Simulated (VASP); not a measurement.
# SrC2 (I4/mmm) in VASP: further runs

The runs below take SrC2 through single point, relaxation of shape and atoms at fixed volume, with PBE.

Everything below comes from runs of VASP 6.6.1. Logs are shortened: lines on timing, memory, paths and dates and some standing lists are left out, and cuts for length are marked.

**1. The structure**

It takes space group I4/mmm (No. 139, tetragonal). The conventional cell has a = 4.173 Å, b = 4.173 Å, c = 6.844 Å, α = 90.00°, β = 90.00°, γ = 90.00°. Sr (site symmetry 4/mmm) is surrounded by 10 C at 2.79 to 3.02 Å. C (site symmetry 4mm) has 1 C at 1.26 Å as nearest neighbours.

**2. Single point, PBE**

Contents of INCAR:

```
ALGO = Normal
EDIFF = 1E-6
ENCUT = 520
GGA = PE
ISIF = 2
ISMEAR = 0
LASPH = T
LCHARG = T
LELF = T
LREAL = F
LVHAR = T
LWAVE = F
NBANDS = 16
NELM = 100
PREC = Accurate
SIGMA = 0.02
```

Contents of KPOINTS:

```
k-points
0
Gamma
  10 10 10
```

Contents of POSCAR:

```
SrC2
1.0
   -2.0864783163      2.0864783163      3.4218232637
    2.0864783163     -2.0864783163      3.4218232637
    2.0864783163      2.0864783163     -3.4218232637
Sr C
1 2
Direct
    0.0000000000      0.0000000000      0.0000000000
    0.4077734926      0.4077734926      0.0000000000
    0.5922265074      0.5922265074      0.0000000000
```

Potentials or basis: VASP PAW PBE potentials, release 64 (Sr_sv, C).

Started as:

```bash
$ cat potpaw_PBE.64/Sr_sv/POTCAR potpaw_PBE.64/C/POTCAR > POTCAR
$ mpirun -np 1 vasp_std > vasp.out
```

OUTCAR:

```text
EDIFF = 1E-6
   ENCUT = 520
   GGA = PE
   ISIF = 2
   ISMEAR = 0
   LASPH = T
   LREAL = F
   NELM = 100
   PREC = Accurate

 ion  position               nearest neighbor table
   1  0.000  0.000  0.000-   2 2.79   3 2.79   3 3.02   2 3.02   3 3.02   3 3.02   3 3.02   2 3.02
                             2 3.02   2 3.02
   2  0.408  0.408  0.000-   3 1.26   1 2.79   1 3.02   1 3.02   1 3.02   1 3.02
   3  0.592  0.592  0.000-   2 1.26   1 2.79   1 3.02   1 3.02   1 3.02   1 3.02

  LATTYP: Found a body centered tetragonal cell.
 ALAT       =     4.1729566326
 C/A-ratio  =     1.6399994368

  Lattice vectors:

 A1 = (  -2.0864783163,   2.0864783163,   3.4218232637)
 A2 = (   2.0864783163,  -2.0864783163,   3.4218232637)
 A3 = (   2.0864783163,   2.0864783163,  -3.4218232637)

Analysis of symmetry for initial positions (statically):
=====================================================================
 Subroutine PRICEL returns:
 Original cell was already a primitive cell.

 Routine SETGRP: Setting up the symmetry group for a
 body centered tetragonal supercell.

 Subroutine GETGRP returns: Found 16 space group operations
 (whereof 16 operations were pure point group operations)
 out of a pool of 16 trial point group operations.

The static configuration has the point symmetry D_4h.

Analysis of symmetry for dynamics (positions and initial velocities):
=====================================================================
 Subroutine PRICEL returns:
 Original cell was already a primitive cell.

 Routine SETGRP: Setting up the symmetry group for a
 body centered tetragonal supercell.

 Subroutine GETGRP returns: Found 16 space group operations
 (whereof 16 operations were pure point group operations)
 out of a pool of 16 trial point group operations.

The dynamic configuration has the point symmetry D_4h.

 Subroutine INISYM returns: Found 16 space group operations
 (whereof 16 operations are pure point group operations),
 and found     1 'primitive' translations

----------------------------------------------------------------------------------------

                                     Primitive cell

  volume of cell :      59.5861

  direct lattice vectors                    reciprocal lattice vectors
    -2.086478316  2.086478316  3.421823264     0.000000000  0.239638244  0.146120931
[... 89 lines left out ...]
   LREAL  =      F    real-space projection
   EDIFFG = 0.1E-04   stopping-criterion for IOM
   NSW    =      0    number of steps for IOM
   IBRION =     -1    ionic relax: 0-MD 1-quasi-New 2-CG
   NFREE  =      0    steps in history (QN), initial steepest desc. (CG)
   ISIF   =      2    stress and relaxation
   ISYM   =      2    0-nonsym 1-usesym 2-fastsym
   POTIM  = 0.5000    time-step for ionic-motion
   TEBEG  =    0.0;   TEEND  =   0.0 temperature during run
   PSTRESS=    0.0 pullay stress
   NELECT =      18.0000    total number of electrons
   NUPDOWN=      -1.0000    fix difference up-down
   EMIN   =  10.00;   EMAX   =-10.00  energy-range for DOS
   EFERMI =   0.00;   METHOD = LEGACY
   ISMEAR =     0;   SIGMA  =   0.02  broadening in eV -4-tet -1-fermi 0-gaus
   EFERMI_NEDOS =   21; number of points for ismear=-14 and -15
   IALGO  =     38    algorithm
   IMIX   =      4    mixing-type and parameters
     AMIX     =   0.40;   BMIX     =  1.00
     AMIX_MAG =   1.60;   BMIX_MAG =  1.00
  volume/ion in A,a.u.               =      19.86       134.04
  Fermi-wavevector in a.u.,A,eV,Ry     =   1.098459  2.075787 16.416958  1.206612
  Thomas-Fermi vector in A             =   2.234837
   LORBIT       =      0    0 simple, 1 ext, 2 COOP (PROOUT), +10 PAW based schemes
   GGA     = PE    functional components
   LHFCALC =     F    Hartree Fock is set to
   AEXX    =    0.0000 exact exchange contribution
   IVDW    =     0    specifies the selected vdW correction
   LEPSILON=     F    determine dielectric tensor
   LRPA    =     F    only Hartree local field effects (RPA)
 non-spin polarized calculation
 Gauss-broadening in eV      SIGMA  =   0.02
  energy-cutoff  :      520.00
  volume of cell :       59.59
 maximum number of plane-waves:      1623
 NGX is ok and might be reduce to    36
   NGX = 17   NGY = 17   NGZ = 17

 number of electron      18.0000000 magnetization

 Free energy of the ion-electron system (eV)
  ---------------------------------------------------
  ext. energy  EPLUGINS =         0.00000000
  ---------------------------------------------------
  free energy    TOTEN  =       -20.00868394 eV

  energy without entropy =      -20.00868394  energy(sigma->0) =      -20.00868394

 E-fermi :   0.6766     XC(G=0):  -8.7590

 val. band max:        0.4886714621   @ k =  -0.4000  -0.4000   0.4000
 cond. band min:       2.2711079332   @ k =   0.5000   0.5000   0.0000
 fundamental gap:      1.7824364711
 Fermi energy:         0.6766030042

 k-point     1 :       0.0000    0.0000    0.0000
  band No.  band energies     occupation
      1     -32.9047      2.00000
      2     -14.8876      2.00000
      3     -14.8876      2.00000
      4     -14.7694      2.00000
      5     -11.7980      2.00000
      6      -1.8877      2.00000
[... 433 lines left out ...]
      3     -15.0013      2.00000
      4     -14.8359      2.00000
      5     -11.5223      2.00000
      6      -2.8376      2.00000
[... 8 lines left out ...]
     15       9.1437      0.00000
     16       9.4766      0.00000

 [... further k-points ...]

------------------------ aborting loop because EDIFF is reached ----------------------------------------

  FORCE on cell =-STRESS in cart. coord.  units (eV):
  Direction    XX          YY          ZZ          XY          YZ          ZX
  --------------------------------------------------------------------------------------
  -------------------------------------------------------------------------------------
  Total       -0.4388809     -0.4388809     -0.2794551      0.0000000     -0.0000000      0.0000000
  in kB      -11.8008146    -11.8008146     -7.5141057      0.0000000     -0.0000000      0.0000000
  external PRESSURE =     -10.3719117 kB  Pullay stress =       0.0000000 kB

 VOLUME and BASIS-vectors are now :
 -----------------------------------------------------------------------------
  energy-cutoff  :      520.00
  volume of cell :       59.59
      direct lattice vectors                 reciprocal lattice vectors
    -2.086478316  2.086478316  3.421823264     0.000000000  0.239638244  0.146120931
     2.086478316 -2.086478316  3.421823264     0.239638244  0.000000000  0.146120931
     2.086478316  2.086478316 -3.421823264     0.239638244  0.239638244  0.000000000

 POSITION                                       TOTAL-FORCE (eV/Angst)
 -----------------------------------------------------------------------------------
      0.00000      0.00000      0.00000         0.000000      0.000000      0.000000
      0.00000      0.00000      2.79066        -0.000000     -0.000000     -0.109136
      0.00000      0.00000      4.05299         0.000000      0.000000      0.109136
 -----------------------------------------------------------------------------------
    total drift:                                0.000000      0.000000      0.000000

  FREE ENERGIE OF THE ION-ELECTRON SYSTEM (eV)
  ---------------------------------------------------
  free  energy   TOTEN  =       -20.0086839444 eV

  energy  without entropy=      -20.0086839444  energy(sigma->0) =      -20.00868394
```

stdout:

```text
POSCAR found type information on POSCAR SrC
 POSCAR found :  2 types and       3 ions
 scaLAPACK will be used
 LDA part: xc-table for (Slater+PW92), standard interpolation
 POSCAR, INCAR and KPOINTS ok, starting setup
 FFT: planning ... GRIDC
 FFT: planning ... GRID_SOFT
 FFT: planning ... GRID
 WAVECAR not read
 entering main loop
```

Run time: 51 s. Hardware: 1 thread of Intel Xeon 6975P-C (Granite Rapids), shared host; peak memory 0.25 GiB.

Results:

```
Free energy            : -20.0087 eV
Pressure               : -1.0 GPa
Largest force          : 0.109 eV/Å
Band gap on the k mesh : 1.78 eV, indirect (least direct gap 2.54 eV)
```

Forces in eV/Å, atoms in the order of the input:
```
Sr   0.000  0.000  0.000
C    0.000  0.000 -0.109
C    0.000  0.000  0.109
```

Levels at points of the mesh, in eV from the valence-band top:
```
           k point  band 5  band 6  band 7  band 8  band 9  band 10  band 11  band 12  band 13  band 14
(0.00, 0.00, 0.00)  -12.29   -2.38   -2.03   -0.80   -0.80     3.56     3.56     4.65     5.19     6.60
(0.50, 0.00, 0.00)  -11.85   -3.67   -2.03   -1.53   -0.31     4.87     5.91     6.31     6.90     7.14
(0.50, 0.50, 0.00)  -12.13   -2.80   -1.82   -1.12   -0.75     1.78     6.10     7.17     8.29     8.49
(0.50, 0.50, 0.50)  -12.15   -3.63   -1.17   -1.17   -0.03     3.45     5.79     6.88     6.88     7.21
```

(Continued in part 2 of 2.)
